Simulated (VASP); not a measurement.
# Ba4Mg4F15 (a cell with a defect) in VASP: a series of runs

One crystal, Ba4Mg4F15 (a cell with a defect), is run at these levels: PBE; tasks: single point.

Everything below comes from runs of VASP 6.6.1. Logs are shortened: lines on timing, memory, paths and dates and some standing lists are left out, and cuts for length are marked.

## (1) The crystal as given

The cell holds a defect, 23 atoms: a = 8.181 Å, b = 7.475 Å, c = 5.772 Å, α = 90.00°, β = 90.00°, γ = 74.12°.

## (2) Single point, PBE

File INCAR:

```
SYSTEM = Ba4Mg4F15
PREC = Accurate ; ENCUT = 520
EDIFF = 1E-7 ; ISMEAR = 1
SIGMA = 0.15 ; LREAL = Auto
LASPH = .TRUE. ; NELM = 60
ALGO = Fast ; ISIF = 2
LWAVE = .FALSE. ; LCHARG = .FALSE.
GGA = PE ; NBANDS = 94
```

File KPOINTS:

```
Automatic mesh
0
G
  2 2 3
  0 0 0
```

File POSCAR:

```
Ba4Mg4F15
1.0
    8.1805860000     -0.0000002800      0.0000000000
    2.0451462500     -7.1900120700      0.0000000000
    0.0000000000      0.0000000000     -5.7716300000
Ba Mg F
4 4 15
Direct
    0.4311152384      0.2983222919      0.4608885185
    0.0784862661      0.6931598903      0.9661939521
    0.9310405863      0.2948666454      0.4714467144
    0.5632442043      0.7395150092      0.9706313468
    0.2053667631      0.1735169469     -0.0012675795
    0.2930748756      0.8209856757      0.4963795323
    0.7136414573      0.1636052608     -0.0147824791
    0.7954616598      0.8231227875      0.4958635602
    0.1552508004      0.3904598392      0.2077345568
    0.3594739208      0.6054817234      0.7057947235
    0.1702155851      0.3482561542      0.7413669968
    0.3424766425      0.6489210114      0.2398535596
    0.2346091564      0.0343049402      0.2927919842
    0.2458123205      0.9586762670      0.7939105591
    0.4649724609      0.1362517699      0.0043951189
    0.0441735546      0.8198061325      0.4943109659
    0.8394051304      0.6011609887      0.7020909171
    0.6305859798      0.4069118097      1.0874193252
    0.8302738511      0.6568245952      0.2330083529
    0.7430374401      0.0571300560      0.3080864504
    0.7805462849      0.9421448414      0.8049663613
    0.9581698044      0.1725126077      0.0041132228
    0.5372874405      0.8557993769      0.5051117275
```

Potentials or basis: VASP PAW PBE potentials, release 64 (Ba_sv, Mg, F).

Run with:

```console
$ cat potpaw_PBE.64/Ba_sv/POTCAR potpaw_PBE.64/Mg/POTCAR potpaw_PBE.64/F/POTCAR > POTCAR
$ mpirun -np 1 vasp_std > vasp.out
```

OUTCAR:

```text
SYSTEM = Ba4Mg4F15
   PREC = Accurate
   ENCUT = 520
   EDIFF = 1E-7
   ISMEAR = 1
   LREAL = Auto
   LASPH = .TRUE.
   NELM = 60
   ISIF = 2
   GGA = PE

 ion  position               nearest neighbor table
   1  0.431  0.298  0.461-   9 2.62  10 2.62  11 2.62  12 2.83  20 2.83  15 2.88  18 2.95  13 3.03
                            23 3.19   5 3.51   7 3.55   6 3.76   7 3.77   5 3.85   8 3.97   6 4.03
   2  0.078  0.693  0.966-   9 2.58  19 2.62  12 2.62  10 2.67  17 2.71  21 2.79  11 2.80  16 2.87
                            14 2.88  16 3.18   6 3.50   8 3.53   5 3.74   6 3.78   8 3.80   7 3.94
   3  0.931  0.295  0.471-  17 2.58  11 2.62   9 2.63  20 2.81  22 2.84  13 2.89  19 2.95  22 3.20
                            18 3.24   5 3.49   7 3.60   7 3.72   5 3.74   8 3.80   6 3.95   8 3.98
   4  0.563  0.740  0.971-  18 2.49  19 2.59  12 2.61  10 2.65  17 2.70  21 2.80  23 2.81  14 2.85
                            15 2.86  23 3.20   6 3.47   8 3.49   7 3.70   6 3.70   8 3.72   5 3.73
   5  0.205  0.174  0.999-  11 1.95  14 1.95  13 1.97   9 1.97  22 2.02  15 2.07   3 3.49   1 3.51
                             4 3.73   2 3.74   3 3.74   1 3.85   2 4.01
   6  0.293  0.821  0.496-  12 1.93  13 1.93  10 1.97  14 1.98  16 2.04  23 2.08   4 3.47   2 3.50
                             4 3.70   1 3.76   2 3.78   3 3.95   1 4.03
   7  0.714  0.164  0.985-  18 1.86  21 1.90  20 2.01  22 2.02  15 2.10   1 3.55   3 3.60   4 3.70
                             3 3.72   1 3.77   2 3.94   4 4.14
   8  0.795  0.823  0.496-  19 1.93  21 1.98  17 1.99  20 2.00  16 2.03  23 2.06   4 3.49   2 3.53
                             4 3.72   2 3.80   3 3.80   1 3.97   3 3.98
   9  0.155  0.390  0.208-   5 1.97   2 2.58   1 2.62   3 2.63
  10  0.359  0.605  0.706-   6 1.97   1 2.62   4 2.65   2 2.67
  11  0.170  0.348  0.741-   5 1.95   3 2.62   1 2.62   2 2.80
  12  0.342  0.649  0.240-   6 1.93   4 2.61   2 2.62   1 2.83
  13  0.235  0.034  0.293-   6 1.93   5 1.97   3 2.89   1 3.03
  14  0.246  0.959  0.794-   5 1.95   6 1.98   4 2.85   2 2.88
  15  0.465  0.136  0.004-   5 2.07   7 2.10   4 2.86   1 2.88
  16  0.044  0.820  0.494-   8 2.03   6 2.04   2 2.87   2 3.18
  17  0.839  0.601  0.702-   8 1.99   3 2.58   4 2.70   2 2.71
  18  0.631  0.407  0.087-   7 1.86   4 2.49   1 2.95   3 3.24
  19  0.830  0.657  0.233-   8 1.93   4 2.59   2 2.62   3 2.95
  20  0.743  0.057  0.308-   8 2.00   7 2.01   3 2.81   1 2.83
  21  0.781  0.942  0.805-   7 1.90   8 1.98   2 2.79   4 2.80
  22  0.958  0.173  0.004-   7 2.02   5 2.02   3 2.84   3 3.20
  23  0.537  0.856  0.505-   8 2.06   6 2.08   4 2.81   1 3.19   4 3.20

  LATTYP: Found a simple monoclinic cell.
 ALAT       =     7.4752188430
 B/A-ratio  =     0.7721018102
 C/A-ratio  =     1.0943607367
 COS(beta)  =    -0.2735901837

  Lattice vectors:

 A1 = (   2.0451462500,  -7.1900120700,   0.0000000000)
 A2 = (   0.0000000000,   0.0000000000,   5.7716300000)
 A3 = (  -8.1805860000,   0.0000002800,   0.0000000000)

Analysis of symmetry for initial positions (statically):
=====================================================================
 Subroutine PRICEL returns:
 Original cell was already a primitive cell.

 Routine SETGRP: Setting up the symmetry group for a
 simple monoclinic supercell.

 Subroutine GETGRP returns: Found  1 space group operations
 (whereof  1 operations were pure point group operations)
 out of a pool of  4 trial point group operations.

The static configuration has the point symmetry C_1 .

Analysis of symmetry for dynamics (positions and initial velocities):
=====================================================================
 Subroutine PRICEL returns:
 Original cell was already a primitive cell.

 Routine SETGRP: Setting up the symmetry group for a
 simple monoclinic supercell.

 Subroutine GETGRP returns: Found  1 space group operations
 (whereof  1 operations were pure point group operations)
 out of a pool of  4 trial point group operations.

The dynamic configuration has the point symmetry C_1 .

 Subroutine INISYM returns: Found  1 space group operations
 (whereof  1 operations are pure point group operations),
 and found     1 'primitive' translations

----------------------------------------------------------------------------------------

                                     Primitive cell

  volume of cell :     339.4787

  direct lattice vectors                    reciprocal lattice vectors
     8.180586000 -0.000000280  0.000000000     0.122240633  0.034770452  0.000000000
     2.045146250 -7.190012070  0.000000000    -0.000000005 -0.139081826  0.000000000
     0.000000000  0.000000000 -5.771630000     0.000000000  0.000000000 -0.173261280

  length of vectors
     8.180586000  7.475218843  5.771630000     0.127089562  0.139081826  0.173261280

  position of ions in fractional coordinates (direct lattice)
     0.431115238  0.298322292  0.460888518
     0.078486266  0.693159890  0.966193952
     0.931040586  0.294866645  0.471446714
     0.563244204  0.739515009  0.970631347
     0.205366763  0.173516947  0.998732420
     0.293074876  0.820985676  0.496379532
[... 15 lines left out ...]
     0.958169804  0.172512608  0.004113223
     0.537287441  0.855799377  0.505111728

  ion indices of the primitive-cell ions
   primitive index   ion index
                 1           1
                 2           2
                 3           3
                 4           4
                 5           5
                 6           6
[... 15 lines left out ...]
                22          22
                23          23

----------------------------------------------------------------------------------------

 KPOINTS: Automatic mesh

Automatic generation of k-mesh.
 Grid dimensions read from file:
 generate k-points for:    2    2    3

 Generating k-lattice:

  Cartesian coordinates                     Fractional coordinates (reciprocal lattice)
     0.061120316  0.017385226  0.000000000     0.500000000  0.000000000  0.000000000
    -0.000000002 -0.069540913  0.000000000    -0.000000000  0.500000000  0.000000000
     0.000000000  0.000000000 -0.057753760     0.000000000  0.000000000  0.333333333

  Length of vectors
     0.063544781  0.069540913  0.057753760

  Shift w.r.t. Gamma in fractional coordinates (k-lattice)
     0.000000000  0.000000000  0.000000000

 Subroutine IBZKPT returns following result:
 ===========================================

 Found      8 irreducible k-points:

 Following reciprocal coordinates:
            Coordinates               Weight
  0.000000  0.000000  0.000000      1.000000
  0.500000  0.000000  0.000000      1.000000
 -0.000000  0.500000  0.000000      1.000000
  0.500000  0.500000  0.000000      1.000000
  0.000000  0.000000  0.333333      2.000000
  0.500000  0.000000  0.333333      2.000000
 -0.000000  0.500000  0.333333      2.000000
  0.500000  0.500000  0.333333      2.000000
   k-points           NKPTS =      8   k-points in BZ     NKDIM =      8   number of bands    NBANDS=     94
   number of dos      NEDOS =    301   number of ions     NIONS =     23
   total plane-waves  NPLWV = 172032
   dimension x,y,z NGX =    64 NGY =   56 NGZ =   48
   dimension x,y,z NGXF=   128 NGYF=  112 NGZF=   96
   ions per type =               4   4  15
   NGX,Y,Z   is equivalent  to a cutoff of  13.01, 12.45, 13.83 a.u.
   NGXF,Y,Z  is equivalent  to a cutoff of  26.01, 24.91, 27.65 a.u.
 SYSTEM =  Ba4Mg4F15
   PREC   = accura    normal or accurate (medium, high low for compatibility)
   ISTART =      0    job   : 0-new  1-cont  2-samecut
   ICHARG =      2    charge: 1-file 2-atom 10-const
   ISPIN  =      1    spin polarized calculation?
   LNONCOLLINEAR =      F non collinear calculations
   LSORBIT =      F    spin-orbit coupling
   LASPH  =      T    aspherical Exc in radial PAW
   ENCUT  =  520.0 eV  38.22 Ry    6.18 a.u.  15.21 13.90 10.73*2*pi/ulx,y,z
   NELM   =     60;   NELMIN=  2; NELMDL= -5     # of ELM steps
   EDIFF  = 0.1E-06   stopping-criterion for ELM
   LREAL  =      T    real-space projection
   EDIFFG = 0.1E-05   stopping-criterion for IOM
   NSW    =      0    number of steps for IOM
   IBRION =     -1    ionic relax: 0-MD 1-quasi-New 2-CG
   NFREE  =      0    steps in history (QN), initial steepest desc. (CG)
   ISIF   =      2    stress and relaxation
   ISYM   =      2    0-nonsym 1-usesym 2-fastsym
   POTIM  = 0.5000    time-step for ionic-motion
   TEBEG  =    0.0;   TEEND  =   0.0 temperature during run
   PSTRESS=    0.0 pullay stress
   NELECT =     153.0000    total number of electrons
   NUPDOWN=      -1.0000    fix difference up-down
   EMIN   =  10.00;   EMAX   =-10.00  energy-range for DOS
   EFERMI =   0.00;   METHOD = LEGACY
   ISMEAR =     1;   SIGMA  =   0.15  broadening in eV -4-tet -1-fermi 0-gaus
   EFERMI_NEDOS =   21; number of points for ismear=-14 and -15
   IALGO  =     68    algorithm
   IMIX   =      4    mixing-type and parameters
     AMIX     =   0.40;   BMIX     =  1.00
     AMIX_MAG =   1.60;   BMIX_MAG =  1.00
  volume/ion in A,a.u.               =      14.76        99.61
  Fermi-wavevector in a.u.,A,eV,Ry     =   1.255166  2.371920 21.435183  1.575441
  Thomas-Fermi vector in A             =   2.388936
   LORBIT       =      0    0 simple, 1 ext, 2 COOP (PROOUT), +10 PAW based schemes
   GGA     = PE    functional components
   LHFCALC =     F    Hartree Fock is set to
   AEXX    =    0.0000 exact exchange contribution
   IVDW    =     0    specifies the selected vdW correction
   LEPSILON=     F    determine dielectric tensor
   LRPA    =     F    only Hartree local field effects (RPA)
 non-spin polarized calculation
 RMM-DIIS sequential band-by-band and
 Methfessel and Paxton  Order N= 1 SIGMA  =   0.15
  energy-cutoff  :      520.00
  volume of cell :      339.48
 maximum number of plane-waves:      9201
 NGX is ok and might be reduce to    64
   NGX = 31   NGY = 27   NGZ = 21

 number of electron     152.9999995 magnetization

 Free energy of the ion-electron system (eV)
  ---------------------------------------------------
  ext. energy  EPLUGINS =         0.00000000
  ---------------------------------------------------
  free energy    TOTEN  =      -122.14281203 eV

  energy without entropy =     -122.13121170  energy(sigma->0) =     -122.13894525

 E-fermi :   5.1231     XC(G=0):  -9.4710

 val. band max:        5.1107972573   @ k =   0.5000   0.5000   0.0000
 cond. band min:       5.1395387323   @ k =  -0.0000   0.5000   0.3333
 fundamental gap:      0.0287414749
 Fermi energy:         5.1231211109

 k-point     1 :       0.0000    0.0000    0.0000
  band No.  band energies     occupation
      1     -24.6130      2.00000
      2     -24.4716      2.00000
      3     -24.4127      2.00000
      4     -24.1800      2.00000
      5     -21.7536      2.00000
      6     -21.6198      2.00000
[... 80 lines left out ...]
     87       8.2726      0.00000
     88       8.3671      0.00000

 k-point     2 :       0.5000    0.0000    0.0000
  band No.  band energies     occupation
      1     -24.5820      2.00000
      2     -24.5019      2.00000
      3     -24.3988      2.00000
      4     -24.2015      2.00000
      5     -21.7466      2.00000
      6     -21.6139      2.00000
[... 535 lines left out ...]
     87       8.2120      0.00000
     88       8.2828      0.00000

 k-point     8 :       0.5000    0.5000    0.3333
  band No.  band energies     occupation
      1     -24.5607      2.00000
      2     -24.4907      2.00000
      3     -24.4123      2.00000
      4     -24.1994      2.00000
      5     -21.7360      2.00000
      6     -21.5925      2.00000
[... 80 lines left out ...]
     87       8.1238      0.00000
     88       8.1833      0.00000
 [bands above 88 left out]

------------------------ aborting loop because EDIFF is reached ----------------------------------------

  FORCE on cell =-STRESS in cart. coord.  units (eV):
  Direction    XX          YY          ZZ          XY          YZ          ZX
  --------------------------------------------------------------------------------------
  -------------------------------------------------------------------------------------
  Total       11.0739024     11.3150112      9.9984893      0.0264219      1.6679240     -0.0266822
  in kB       52.2635328     53.4014512     47.1880964      0.1246990      7.8718049     -0.1259272
  external PRESSURE =      50.9510268 kB  Pullay stress =       0.0000000 kB

 VOLUME and BASIS-vectors are now :
 -----------------------------------------------------------------------------
  energy-cutoff  :      520.00
  volume of cell :      339.48
      direct lattice vectors                 reciprocal lattice vectors
     8.180586000 -0.000000280  0.000000000     0.122240633  0.034770452  0.000000000
     2.045146250 -7.190012070  0.000000000    -0.000000005 -0.139081826  0.000000000
     0.000000000  0.000000000 -5.771630000     0.000000000  0.000000000 -0.173261280

 POSITION                                       TOTAL-FORCE (eV/Angst)
 -----------------------------------------------------------------------------------
      4.13689     -2.14494     -2.66008         0.224323      0.064236      0.129938
      2.05968     -4.98383     -5.57651        -0.002399     -0.101313      0.067105
      8.21950     -2.12010     -2.72102        -0.251892      0.051218      0.123860
      6.12008     -5.31712     -5.60213         0.006268     -0.093509      0.049262
      2.03489     -1.24759     -5.76431        -0.000146     -0.013178      0.057267
      4.07656     -5.90290     -2.86492         0.009927      0.015846     -0.005205
[... 15 lines left out ...]
      8.19120     -1.24037     -0.02374         0.038536      0.019885      0.067746
      6.14556     -6.15321     -2.91532        -0.006793      0.009047      0.049815
 -----------------------------------------------------------------------------------
    total drift:                               -0.011416      0.005903      0.007657

  FREE ENERGIE OF THE ION-ELECTRON SYSTEM (eV)
  ---------------------------------------------------
  free  energy   TOTEN  =      -122.1428120298 eV

  energy  without entropy=     -122.1312117034  energy(sigma->0) =     -122.13894525
```

Wall time 4.9 min (1 thread of Intel Xeon 6975P-C (Granite Rapids), shared host); peak memory 0.51 GiB.

Results:

* Free energy: -122.1428 eV
* Pressure: 5.1 GPa
* Largest force: 0.932 eV/Å
* Band gap on the k mesh: none (metal or under the smearing width)

Forces in eV/Å, atoms in the order of the input:
```
Ba   0.224  0.064  0.130
Ba  -0.002 -0.101  0.067
Ba  -0.252  0.051  0.124
Ba   0.006 -0.094  0.049
Mg   0.000 -0.013  0.057
Mg   0.010  0.016 -0.005
Mg  -0.010 -0.098  0.183
Mg   0.012 -0.071  0.032
F   -0.014  0.036  0.137
F    0.047 -0.015  0.068
F   -0.006  0.124  0.043
F   -0.042 -0.092 -0.092
F    0.012 -0.059 -0.065
F    0.006 -0.008  0.009
F   -0.052 -0.019  0.056
F    0.001 -0.011  0.015
F   -0.045 -0.033  0.060
F    0.059  0.124 -0.922
F    0.016  0.005 -0.121
F   -0.005  0.070  0.110
F    0.004  0.096 -0.051
F    0.039  0.020  0.068
F   -0.007  0.009  0.050
```

Stress tensor (GPa, compression positive):
```
 5.23  0.01 -0.01
 0.01  5.34  0.79
-0.01  0.79  4.72
```

Levels at points of the mesh, in eV from the Fermi level:
```tsv
k point	band 73	band 74	band 75	band 76	band 77	band 78	band 79	band 80	band 81	band 82
(0.00, 0.00, 0.00)	-6.70	-6.68	-6.64	-6.45	-0.49	1.16	1.24	1.89	2.10	2.29
(0.50, 0.00, 0.00)	-6.78	-6.74	-6.71	-6.46	-0.10	1.30	1.59	1.80	2.05	2.15
(0.00, 0.50, 0.00)	-6.73	-6.71	-6.69	-6.46	-0.19	1.05	1.72	1.82	2.16	2.30
(0.50, 0.50, 0.00)	-6.80	-6.77	-6.72	-6.46	-0.01	1.28	1.78	2.06	2.09	2.25
```

Caveat: the k mesh is coarse (spacing up to 0.44 Å⁻¹), so the values aren't converged; an odd number of electrons without spin polarisation forces a metal; a magnetic or distorted state may lie lower.

## (3) Single point, PBE

File INCAR:

```
ALGO = Fast ; EDIFF = 1E-6
ENCUT = 520 ; GGA = PE
ISIF = 2 ; ISMEAR = 1
LASPH = T ; LCHARG = F
LREAL = Auto ; LWAVE = F
NBANDS = 94 ; NELM = 100
PREC = Accurate ; SIGMA = 0.15
```

File KPOINTS:

```
k-points
0
Gamma
  2 2 3
```

File POSCAR:

```
Ba4Mg4F15
1.0
    8.1805860000     -0.0000002800      0.0000000000
    2.0451462500     -7.1900120700      0.0000000000
    0.0000000000      0.0000000000     -5.7716300000
Ba Mg F
4 4 15
Direct
    0.4296677297      0.2900835019      0.4625476685
    0.0764093096      0.6969091192      0.9597257620
    0.9246675001      0.2965064203      0.4617284892
    0.5705585912      0.7187463373      0.9721660952
    0.2051844161      0.1736429550     -0.0023710806
    0.2937470516      0.8240100100      0.4990926307
    0.7071474343      0.1777866003     -0.0095427115
    0.7940843373      0.8264019197      0.4986530668
    0.1540203522      0.3939206123      0.2004749092
    0.3609359452      0.6000991176      0.6985882671
    0.1670335803      0.3391055438      0.7308091475
    0.3344120223      0.6615735634      0.2323151345
    0.2325343050      0.0474064482      0.3079866520
    0.2585664085      0.9486824029      0.8092129953
    0.4608327072      0.1539349114      0.0045825876
    0.0423759816      0.8305966569      0.5079092042
    0.8396310523      0.6015237141      0.6997494642
    0.6488927775      0.3980418656      1.1960988490
    0.8359025035      0.6606327945      0.2343325889
    0.7424889413      0.0507036412      0.3058518997
    0.7682908338      0.9465605508      0.8117457287
    0.9583568854      0.1688099714     -0.0001446732
    0.5378149427      0.8503297060      0.5031923391
```

Potentials or basis: VASP PAW PBE potentials, release 64 (Ba_sv, Mg, F).

Run with:

```console
$ cat potpaw_PBE.64/Ba_sv/POTCAR potpaw_PBE.64/Mg/POTCAR potpaw_PBE.64/F/POTCAR > POTCAR
$ mpirun -np 1 vasp_std > vasp.out
```

It took 4.2 min on 1 thread of Intel Xeon 6975P-C (Granite Rapids), shared host; peak memory 0.5 GiB.

The run converged. Its results:

```
Free energy            : -122.5583 eV
Pressure               : 4.7 GPa
Largest force          : 0.135 eV/Å
Band gap on the k mesh : none (metal or under the smearing width)
```

Forces on the atoms (eV/Å):
```
Ba   0.065  0.073 -0.033
Ba  -0.011 -0.082  0.028
Ba  -0.060  0.086 -0.035
Ba   0.010 -0.081  0.017
Mg   0.001 -0.015  0.001
Mg  -0.001  0.022  0.010
Mg  -0.001  0.013 -0.026
Mg   0.006 -0.002 -0.013
F   -0.004  0.056  0.045
F   -0.004 -0.053  0.044
F   -0.005  0.004 -0.115
F   -0.018  0.000 -0.134
F    0.016  0.036  0.004
F   -0.001 -0.048  0.031
F   -0.003  0.010  0.034
F    0.008 -0.011  0.038
F   -0.005 -0.056  0.043
F   -0.001  0.038  0.066
F    0.009  0.001 -0.114
F   -0.009  0.061  0.030
F    0.010 -0.045  0.026
F   -0.002  0.000  0.031
F   -0.002 -0.008  0.021
```

Stress tensor (GPa, compression positive):
```
 5.42 -0.02  0.04
-0.02  4.22  0.17
 0.04  0.17  4.53
```

Levels at points of the mesh, in eV from the Fermi level:
```
           k point  band 74  band 75  band 76  band 77  band 78  band 79  band 80  band 81
(0.00, 0.00, 0.00)    -6.22    -6.16    -6.15    -0.41     1.68     2.09     2.29     2.46
(0.50, 0.00, 0.00)    -6.30    -6.25    -6.22    -0.15     1.80     2.23     2.40     2.52
(0.00, 0.50, 0.00)    -6.25    -6.25    -6.18    -0.14     1.81     2.24     2.36     2.45
(0.50, 0.50, 0.00)    -6.32    -6.23    -6.22    -0.04     1.90     2.22     2.45     2.58
```

Caveat: the k mesh is coarse (spacing up to 0.44 Å⁻¹), so the values aren't converged; an odd number of electrons without spin polarisation forces a metal; a magnetic or distorted state may lie lower. Spin-orbit coupling is left out, which matters for the levels of Ba.
